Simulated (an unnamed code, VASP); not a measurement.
# NdIn5Rh: VASP beside the unnamed code, part 2 of 2

Wanted: the spread between two codes on one cell, functional and k mesh. The cell is taken from a series of runs on this material, whose earlier steps may have relaxed, scaled, displaced or heated it; both programs get it as it stands.

VASP 6.6.1 and the unnamed code.

So far: Set-up; the unnamed code: relaxation of cell and atoms, PBEsol, DFT+U.

In doubt: a part-filled 4f shell, where there is one, can sit in one of many states (step 2), so energies may not be the lowest and differences between runs may mislead.

## Step 3: VASP: relaxation of cell and atoms, PBEsol, DFT+U

Level of this step: PBEsol, DFT+U (Nd f 5 eV), spin-polarised from a ferromagnetic start; plane waves and PAW (Nd, In_d, Rh_pv) (VASP).

The same cell, functional, mesh and smearing now go to VASP, with its own data sets.

Lines of VASP's logs that name or quote its potential files are left out.

Input file INCAR:

```
SYSTEM = NdIn5Rh
PREC = Accurate
ENCUT = 600
EDIFF = 1E-07
NELM = 200
ISMEAR = 0
SIGMA = 0.1
LREAL = .FALSE.
ALGO = Normal
GGA = PS
NBANDS = 63
ISPIN = 2
MAGMOM = 3.05 -0 -0 -0 -0 -0 -0.01
LDAU = .TRUE.
LDAUTYPE = 2
LDAUL = 3 -1 -1
LDAUU = 5 0 0
LDAUJ = 0 0 0
LDAUPRINT = 1
LASPH = .TRUE.
LMAXMIX = 6
AMIX = 0.2
BMIX = 1E-04
AMIX_MAG = 0.8
BMIX_MAG = 1E-04
LORBIT = 11
LWAVE = .FALSE.
LCHARG = .FALSE.
ISIF = 3
IBRION = 2
NSW = 80
EDIFFG = -0.005
GGA_COMPAT = .FALSE.
NELMIN = 4
KPAR = 2
```

Input file POSCAR:

```
NdIn5Rh
1.0
    4.6300000000      0.0000000000      0.0000000000
    0.0000000000      4.6300000000      0.0000000000
    0.0000000000      0.0000000000      7.5020000000
Nd In Rh
1 5 1
Direct
    0.0000000000      0.0000000000      0.0000000000
    0.5000000000      0.5000000000      0.0000000000
    0.0000000000      0.5000000000      0.3054774727
    0.5000000000      0.0000000000      0.3054774727
    0.0000000000      0.5000000000      0.6945225273
    0.5000000000      0.0000000000      0.6945225273
    0.0000000000      0.0000000000      0.5000000000
```

Input file KPOINTS:

```
Automatic mesh
0
Gamma
6 6 4
0 0 0
```

PAW data sets: Nd, In_d and Rh_pv (PBE family, release 64).

Launch:

```bash
$ mpirun -np 2 vasp_std
```

Numbers of over 12 decimals in the logs are rounded to 6 here.

The program printed:

```text
[banner, memory and clock lines left out]
running    2 mpi-ranks, on    1 nodes
 distrk:  each k-point on    1 cores,    2 groups
 distr:  one band on    1 cores,    1 groups

 POSCAR found type information on POSCAR NdInRh
 POSCAR found :  3 types and       7 ions
|                                                                             |
|               ----> ADVICE to this user running VASP <----                  |
|                                                                             |
|     You enforced a specific xc type in the INCAR file but a different       |
|     [... a line on the potential file left out ...]
|     I HOPE YOU KNOW WHAT YOU ARE DOING!                                     |
|                                                                             |

 LDA part: xc-table for (Slater+PW92), standard interpolation
 POSCAR, INCAR and KPOINTS ok, starting setup
 FFT: planning ... GRIDC
 FFT: planning ... GRID_SOFT
 FFT: planning ... GRID
 WAVECAR not read
 entering main loop
       N       E                     dE             d eps       ncg     rms          rms(c)
DAV:   1     0.118201035228E+04    0.11820E+04   -0.45520E+04  9679   0.336E+03
DAV:   2     0.201776896821E+03   -0.98023E+03   -0.91564E+03  8604   0.655E+02
DAV:   3    -0.116547696178E+02   -0.21343E+03   -0.20144E+03 11419   0.298E+02
DAV:   4    -0.309293739535E+02   -0.19275E+02   -0.18913E+02 12850   0.891E+01
DAV:   5    -0.316998635611E+02   -0.77049E+00   -0.76602E+00 12978   0.141E+01    0.424E+01
DAV:   6    -0.103385423787E+03   -0.71686E+02   -0.46705E+01 13947   0.641E+01    0.118E+02
DAV:   7    -0.271058915337E+02    0.76280E+02   -0.46597E+01 13057   0.734E+01    0.468E+01
DAV:   8    -0.286627146091E+02   -0.15568E+01   -0.48184E+00 11147   0.103E+01    0.412E+01
DAV:   9    -0.319524453061E+02   -0.32897E+01   -0.48118E+00 13722   0.160E+01    0.305E+01
DAV:  10    -0.285405247388E+02    0.34119E+01   -0.63902E+00 13138   0.214E+01    0.316E+01
DAV:  11    -0.284175057007E+02    0.12302E+00   -0.10620E+00 12983   0.949E+00    0.272E+01
DAV:  12    -0.300030212141E+02   -0.15855E+01   -0.36161E+00 13030   0.140E+01    0.147E+01
DAV:  13    -0.302809843854E+02   -0.27796E+00   -0.32437E-01 11871   0.269E+00    0.141E+01
DAV:  14    -0.307952919115E+02   -0.51431E+00   -0.25118E-01 12631   0.201E+00    0.153E+01
[...]
DAV:  34    -0.322396804626E+02   -0.29769E-01   -0.24859E-02 13384   0.180E+00    0.974E-01
DAV:  35    -0.322438473808E+02   -0.41669E-02   -0.38059E-03 13134   0.522E-01    0.948E-01
DAV:  36    -0.322489929572E+02   -0.51456E-02   -0.15742E-03 13209   0.417E-01    0.996E-01
DAV:  37    -0.322558259290E+02   -0.68330E-02   -0.93924E-04 13815   0.332E-01    0.907E-01
DAV:  38    -0.323041427748E+02   -0.48317E-01   -0.51689E-02 13969   0.291E+00    0.901E-01
DAV:  39    -0.323102540946E+02   -0.61113E-02   -0.74493E-03 11415   0.435E-01    0.872E-01
DAV:  40    -0.323109017379E+02   -0.64764E-03   -0.58083E-04 13913   0.110E-01    0.870E-01
DAV:  41    -0.323161361280E+02   -0.52344E-02   -0.69022E-04 13438   0.290E-01    0.821E-01
[...]
11 F= -.32388304E+02 E0= -.32380469E+02  d E =-.212561E-02  mag=     3.1065
[... from here on, the cycles between the ionic steps are left out ...]
  12 F= -.32388290E+02 E0= -.32380447E+02  d E =-.211241E-02  mag=     3.1063
  13 F= -.32388320E+02 E0= -.32380488E+02  d E =-.298960E-04  mag=     3.1061
  14 F= -.32388329E+02 E0= -.32380533E+02  d E =-.382897E-04  mag=     3.1056
  15 F= -.32388340E+02 E0= -.32380530E+02  d E =-.494835E-04  mag=     3.1058
  16 F= -.32388337E+02 E0= -.32380517E+02  d E =-.462084E-04  mag=     3.1059
  17 F= -.32388339E+02 E0= -.32380522E+02  d E =-.482881E-04  mag=     3.1059
  18 F= -.32388340E+02 E0= -.32380527E+02  d E =-.492882E-04  mag=     3.1059
  19 F= -.32388340E+02 E0= -.32380528E+02  d E =-.494117E-04  mag=     3.1058
 curvature:  -0.55 expect dE=-0.156E-04 dE for cont linesearch -0.253E-06
 trial: gam=-0.05838 g(F)=  0.595E-05 g(S)=  0.223E-04 ort = 0.542E-05 (trialstep = 0.746E+00)
 search vector abs. value=  0.279E-04
 bond charge predicted
       N       E                     dE             d eps       ncg     rms          rms(c)
DAV:   1    -0.323886625511E+02   -0.32275E-03   -0.75732E-03  9506   0.881E-01    0.145E-01
DAV:   2    -0.323884762780E+02    0.18627E-03   -0.11404E-03 12711   0.312E-01    0.851E-02
DAV:   3    -0.323883975013E+02    0.78777E-04   -0.23460E-04 11476   0.230E-01    0.567E-02
DAV:   4    -0.323883571179E+02    0.40383E-04   -0.10270E-04 10611   0.105E-01    0.263E-02
DAV:   5    -0.323883501241E+02    0.69938E-05   -0.27658E-05 11888   0.474E-02    0.374E-02
DAV:   6    -0.323883499160E+02    0.20807E-06   -0.31615E-06 12845   0.163E-02    0.456E-02
DAV:   7    -0.323883496688E+02    0.24723E-06   -0.31613E-06 10829   0.324E-02    0.193E-02
DAV:   8    -0.323883506049E+02   -0.93617E-06   -0.15853E-06 12202   0.129E-02    0.699E-03
DAV:   9    -0.323883507984E+02   -0.19348E-06   -0.63797E-07  8307   0.119E-02    0.291E-03
DAV:  10    -0.323883508260E+02   -0.27543E-07   -0.20036E-07  5935   0.361E-03
  20 F= -.32388351E+02 E0= -.32380554E+02  d E =-.111125E-04  mag=     3.1058
 trial-energy change:   -0.000011  1 .order   -0.000013   -0.000021   -0.000005
 step:   0.9919(harm=  0.9919)  dis= 0.00029  next Energy=   -32.388354 (dE=-0.139E-04)
 reached required accuracy - stopping structural energy minimisation
```

Parts of OUTCAR (step 3):

```text
ion  position               nearest neighbor table
   1  0.000  0.000  0.000-   3 3.26   4 3.26   5 3.26   6 3.26   3 3.26   5 3.26   4 3.26   6 3.26
                             2 3.27   2 3.27   2 3.27   2 3.27
   2  0.500  0.500  0.000-   3 3.26   4 3.26   5 3.26   6 3.26   4 3.26   6 3.26   3 3.26   5 3.26
                             1 3.27   1 3.27   1 3.27   1 3.27
   3  0.000  0.500  0.305-   7 2.74   7 2.74   5 2.92   2 3.26   1 3.26   1 3.26   2 3.26   4 3.27
                             4 3.27   4 3.27   4 3.27
   4  0.500  0.000  0.305-   7 2.74   7 2.74   6 2.92   2 3.26   2 3.26   1 3.26   1 3.26   3 3.27
                             3 3.27   3 3.27   3 3.27
   5  0.000  0.500  0.695-   7 2.74   7 2.74   3 2.92   2 3.26   1 3.26   1 3.26   2 3.26   6 3.27
                             6 3.27   6 3.27   6 3.27
   6  0.500  0.000  0.695-   7 2.74   7 2.74   4 2.92   2 3.26   2 3.26   1 3.26   1 3.26   5 3.27
                             5 3.27   5 3.27   5 3.27
   7  0.000  0.000  0.500-   3 2.74   4 2.74   5 2.74   6 2.74   3 2.74   5 2.74   4 2.74   6 2.74

  LATTYP: Found a simple tetragonal cell.
 ALAT       =     4.6300000000
 C/A-ratio  =     1.6203023758

 Subroutine GETGRP returns: Found 16 space group operations
 (whereof 16 operations were pure point group operations)

The static configuration has the point symmetry D_4h.

 Found     30 irreducible k-points:

   k-points           NKPTS =     30   k-points in BZ     NKDIM =     30   number of bands    NBANDS=     63

   dimension x,y,z NGX =    40 NGY =   40 NGZ =   60
   dimension x,y,z NGXF=    80 NGYF=   80 NGZF=  120

   ENCUT  =  600.0 eV  44.10 Ry    6.64 a.u.   9.25  9.25 14.98*2*pi/ulx,y,z

   NELECT =      94.0000    total number of electrons

 k-points in reciprocal lattice and weights: Automatic mesh
   0.00000000  0.00000000  0.00000000       0.007
   0.16666667  0.00000000  0.00000000       0.028
   0.33333333  0.00000000  0.00000000       0.028
   0.50000000  0.00000000  0.00000000       0.014
   0.16666667  0.16666667  0.00000000       0.028
   0.33333333  0.16666667  0.00000000       0.056
   0.50000000  0.16666667  0.00000000       0.028
   0.33333333  0.33333333  0.00000000       0.028
   0.50000000  0.33333333  0.00000000       0.028
[...]
0.50000000  0.33333333  0.50000000       0.028
   0.50000000  0.50000000  0.50000000       0.007

atom =   1  type =  1  l = 3

 onsite density matrix

spin component  1

  0.3749  0.0000 -0.4667 -0.0000  0.0000  0.0000 -0.0000
  0.0000  0.0114  0.0000  0.0000  0.0000 -0.0000 -0.0000
 -0.4667  0.0000  0.6071 -0.0000 -0.0000  0.0000 -0.0000
 -0.0000  0.0000 -0.0000  0.0192  0.0000  0.0000  0.0000
  0.0000  0.0000 -0.0000  0.0000  0.6071 -0.0000  0.4667
  0.0000 -0.0000  0.0000  0.0000 -0.0000  0.9714  0.0000
 -0.0000 -0.0000 -0.0000  0.0000  0.4667  0.0000  0.3749

spin component  2

  0.0029 -0.0000  0.0000 -0.0000 -0.0000 -0.0000 -0.0000
 -0.0000  0.0039  0.0000  0.0000  0.0000 -0.0000 -0.0000
  0.0000  0.0000  0.0034 -0.0000 -0.0000  0.0000  0.0000
 -0.0000  0.0000 -0.0000  0.0051 -0.0000 -0.0000 -0.0000
 -0.0000  0.0000 -0.0000 -0.0000  0.0034 -0.0000 -0.0000
 -0.0000 -0.0000  0.0000 -0.0000 -0.0000  0.0051 -0.0000
 -0.0000 -0.0000  0.0000 -0.0000 -0.0000 -0.0000  0.0029

 occupancies and eigenvectors

  o =  0.0029  v =  0.0000  0.0000  0.0000  0.0000  0.0000  0.0000  0.0000  0.9991 -0.0000 -0.0434  0.0000  0.0000  0.0000  0.0002      0.0000  0.0000  0.0000  0.0000  0.0000  0.0000  0.0000  0.0000  0.0000  0.0000  0.0000  0.0000  0.0000  0.0000
  o =  0.0029  v =  0.0000  0.0000  0.0000  0.0000  0.0000  0.0000  0.0000  0.0002 -0.0000 -0.0000 -0.0000 -0.0434  0.0000 -0.9991      0.0000  0.0000  0.0000  0.0000  0.0000  0.0000  0.0000  0.0000  0.0000  0.0000  0.0000  0.0000  0.0000  0.0000
  o =  0.0034  v =  0.0000  0.0000  0.0000  0.0000  0.0000  0.0000  0.0000  0.0434  0.0000  0.9991  0.0000  0.0000 -0.0000 -0.0000      0.0000  0.0000  0.0000  0.0000  0.0000  0.0000  0.0000  0.0000  0.0000  0.0000  0.0000  0.0000  0.0000  0.0000
[...]
o =  0.0114  v =  0.0000  1.0000  0.0000 -0.0000  0.0000 -0.0000 -0.0000  0.0000  0.0000  0.0000  0.0000  0.0000  0.0000  0.0000      0.0000  0.0000  0.0000  0.0000  0.0000  0.0000  0.0000  0.0000  0.0000  0.0000  0.0000  0.0000  0.0000  0.0000
  o =  0.0192  v = -0.0000  0.0000 -0.0000  1.0000  0.0000 -0.0000 -0.0000  0.0000  0.0000  0.0000  0.0000  0.0000  0.0000  0.0000      0.0000  0.0000  0.0000  0.0000  0.0000  0.0000  0.0000  0.0000  0.0000  0.0000  0.0000  0.0000  0.0000  0.0000
  o =  0.9714  v = -0.0000 -0.0000  0.0000  0.0000  0.0000  1.0000  0.0000  0.0000  0.0000  0.0000  0.0000  0.0000  0.0000  0.0000      0.0000  0.0000  0.0000  0.0000  0.0000  0.0000  0.0000  0.0000  0.0000  0.0000  0.0000  0.0000  0.0000  0.0000
  o =  0.9720  v =  0.6159 -0.0000 -0.7878  0.0000  0.0000  0.0000  0.0000  0.0000  0.0000  0.0000  0.0000  0.0000  0.0000  0.0000      0.0000  0.0000  0.0000  0.0000  0.0000  0.0000  0.0000  0.0000  0.0000  0.0000  0.0000  0.0000  0.0000  0.0000
  o =  0.9720  v =  0.0000  0.0000  0.0000 -0.0000 -0.7878  0.0000 -0.6159  0.0000  0.0000  0.0000  0.0000  0.0000  0.0000  0.0000      0.0000  0.0000  0.0000  0.0000  0.0000  0.0000  0.0000  0.0000  0.0000  0.0000  0.0000  0.0000  0.0000  0.0000

 average (electrostatic) potential at core
       1 -54.5416       2 -92.7565       3 -92.7043       4 -92.7043       5 -92.7043
       6 -92.7043       7 -73.5248

 E-fermi :   8.3212

 spin component 1
 k-point     1 :       0.0000    0.0000    0.0000
  band No.  band energies     occupation
    ...
     43       6.3368      1.00000
     44       6.3491      1.00000
     45       6.6601      1.00000
     46       6.6601      1.00000
     47       7.7272      1.00000
     48       8.8264      0.00000
     49       8.8264      0.00000
     50       8.8298      0.00000
     51       9.2105      0.00000
     52       9.2105      0.00000
    ...

 k-point     2 :       0.1667    0.0000    0.0000
  band No.  band energies     occupation
    ...
     43       6.0306      1.00000
     44       6.1036      1.00000
     45       6.9797      1.00000
     46       7.0921      1.00000
     47       7.2927      1.00000
     48       8.7830      0.00000
     49       8.7876      0.00000
     50       8.8968      0.00000
     51       9.2215      0.00000
     52       9.2445      0.00000
    ...

 k-point     3 :       0.3333    0.0000    0.0000
  band No.  band energies     occupation
    ...
     43       5.8857      1.00000
     44       6.0740      1.00000
     45       6.5163      1.00000
     46       6.7117      1.00000
     47       7.1995      1.00000
     48       8.5579      0.00041
     49       8.8007      0.00000
     50       8.9715      0.00000
     51       9.1023      0.00000
     52       9.2827      0.00000
    ...

 k-point     4 :       0.5000    0.0000    0.0000
  band No.  band energies     occupation
    ...
     43       5.6617      1.00000
     44       5.8100      1.00000
     45       6.2935      1.00000
     46       6.4984      1.00000
     47       7.1686      1.00000
     48       8.8386      0.00000
     49       8.9259      0.00000
     50       9.0105      0.00000
     51       9.3234      0.00000
     52       9.3436      0.00000
    ...

 k-point     5 :       0.1667    0.1667    0.0000
  band No.  band energies     occupation
    ...
     45       6.7021      1.00000
     46       7.3571      1.00000
     47       7.5105      1.00000
     48       7.8109      1.00000
     49       7.9475      1.00000
     50       9.0519      0.00000
     51       9.0858      0.00000
     52       9.1800      0.00000
     53       9.4105      0.00000
     54       9.9300      0.00000
    ...

 k-point     6 :       0.3333    0.1667    0.0000
  band No.  band energies     occupation
    ...
     45       6.4237      1.00000
     46       6.7584      1.00000
     47       6.8142      1.00000
     48       7.8431      1.00000
     49       7.9852      1.00000
     50       8.9903      0.00000
     51       9.0550      0.00000
     52       9.1722      0.00000
     53       9.2287      0.00000
     54       9.7279      0.00000
    ...

  Total       -0.0004843     -0.0004843     -0.0054124      0.0000000      0.0000000      0.0000000
  in kB       -0.0048562     -0.0048562     -0.0542753      0.0000000      0.0000000      0.0000000
  external PRESSURE =      -0.0213292 kB  Pullay stress =       0.0000000 kB

  energy-cutoff  :      600.00
  volume of cell :      159.77
      direct lattice vectors                 reciprocal lattice vectors
     4.623182446 -0.000000000  0.000000000     0.216301219  0.000000000 -0.000000000
    -0.000000000  4.623182446  0.000000000     0.000000000  0.216301219 -0.000000000
     0.000000000  0.000000000  7.475054182    -0.000000000 -0.000000000  0.133778295

 POSITION                                       TOTAL-FORCE (eV/Angst)
 -----------------------------------------------------------------------------------
      0.00000      0.00000      0.00000        -0.000000      0.000000      0.000000
      2.31159      2.31159      0.00000        -0.000000      0.000000      0.000000
      0.00000      2.31159      2.26946        -0.000000     -0.000000     -0.004462
      2.31159      0.00000      2.26946        -0.000000     -0.000000     -0.004462
      0.00000      2.31159      5.20559         0.000000      0.000000      0.004462
      2.31159      0.00000      5.20559         0.000000      0.000000      0.004462
      0.00000      0.00000      3.73753        -0.000000      0.000000      0.000000
 -----------------------------------------------------------------------------------
    total drift:                               -0.000000     -0.000000      0.000000

  FREE ENERGIE OF THE ION-ELECTRON SYSTEM (eV)
  ---------------------------------------------------
  free  energy   TOTEN  =       -32.3883508260 eV

  energy  without entropy=      -32.3727578141  energy(sigma->0) =      -32.38055432

 reached required accuracy - stopping structural energy minimisation

 total charge
# of ion       s       p       d       f       tot
--------------------------------------------------
    1        1.961   5.314   0.726   2.990  10.991
    2        0.906   0.703   9.846   0.000  11.455
    3        0.898   0.709   9.867   0.000  11.474
    4        0.898   0.709   9.867   0.000  11.474
    5        0.898   0.709   9.867   0.000  11.474
    6        0.898   0.709   9.867   0.000  11.474
    7        0.333   6.237   7.302   0.000  13.872
--------------------------------------------------
tot          6.792  15.090  57.342   2.990  82.214

 magnetization (x)
# of ion       s       p       d       f       tot
--------------------------------------------------
    1       -0.011  -0.109   0.070   2.937   2.887
    2       -0.007   0.003   0.001   0.000  -0.003
    3       -0.006  -0.000   0.000   0.000  -0.006
    4       -0.006  -0.000   0.000   0.000  -0.006
    5       -0.006  -0.000   0.000   0.000  -0.006
    6       -0.006  -0.000   0.000   0.000  -0.006
    7       -0.003  -0.001  -0.011   0.000  -0.015
--------------------------------------------------
tot         -0.044  -0.109   0.061   2.937   2.846

[... 6 further parts left out ...]
```

CONTCAR:

```
NdIn5Rh
   1.00000000000000
     4.6231824457898529   -0.0000000000000000    0.0000000000000000
    -0.0000000000000000    4.6231824457898529    0.0000000000000000
     0.0000000000000000    0.0000000000000000    7.4750541816741576
  Nd              In              Rh
     1     5     1
Direct
     0.0000000000000000    0.0000000000000000    0.0000000000000000
     0.5000000000000000    0.5000000000000000    0.0000000000000000
     0.0000000000000000    0.5000000000000000    0.3036045651992533
     0.5000000000000000    0.0000000000000000    0.3036045651992533
     0.0000000000000000    0.5000000000000000    0.6963954348007466
     0.5000000000000000    0.0000000000000000    0.6963954348007466
     0.0000000000000000    0.0000000000000000    0.5000000000000000
```

The cell holds one magnetic atom, so no antiferromagnetic order fits into it. The k-mesh is coarse for a metal. DFT+U on an f shell has many metastable occupations, and no search among them was made.

## Step 4: Differences

Known differences besides the potentials themselves: VASP starts from the moments at which the unnamed code ended; U acts on the PAW sphere in VASP and on atomic orbitals in the unnamed code, so only states and trends compare; the data sets hold 96 valence electrons in the unnamed code (on its default PAW (the set named soft_2) files) and 94 in VASP; the cutoff is 420 eV in the unnamed code and 600 eV in VASP; the unnamed code makes its cores anew for this functional, VASP keeps those of its PBE data sets; the unnamed code adds a Pulay correction to the stress that steers its cell, VASP none; site moments are counted in spheres of each program's own size. Total energies have different zeros and are not compared.

Compared:

| quantity | unnamed code | VASP | difference |
| --- | --- | --- | --- |
| volume (Å³) | 159.54 | 159.77 | -0.14 % |
| edge a after relaxation, in the typed setting (Å) | 4.620 | 4.623 | -0.06 % |
| edge c after relaxation, in the typed setting (Å) | 7.473 | 7.475 | -0.02 % |
| total moment (μB) | 3.08 | 3.11 | -0.02 |
| moment on Nd1 (μB) | 3.05 | 2.89 | +0.17 |

## Step 5: What came out

```yaml
difference_in_volume_relaxation_of_cell_and_atoms_pbesol_dft_u: -0.14 %
```

The difference in volume is -0.14 % (relaxation of cell and atoms, PBEsol, DFT+U). The data sets hold unlike numbers of valence electrons (96 in the unnamed code and 94 in VASP), so part of the differences may come from the potentials. How closely two codes agree says nothing of how well the functional describes the real material.

[Lines on the potential files, build, host, timing and source positions are cut from VASP's logs without a mark.]

[Logs are printed without paths, hosts, clocks, repeated set-up lines and the standing remarks that a program may print on its own settings, such as how far it seeks lower states.]

[Hosts, paths, dates, database ids (printed as entryN), source tags and the programs' standing remarks are cut or masked in the printed files.]

[VASP runs that did not converge can be left out without a line of their own.]
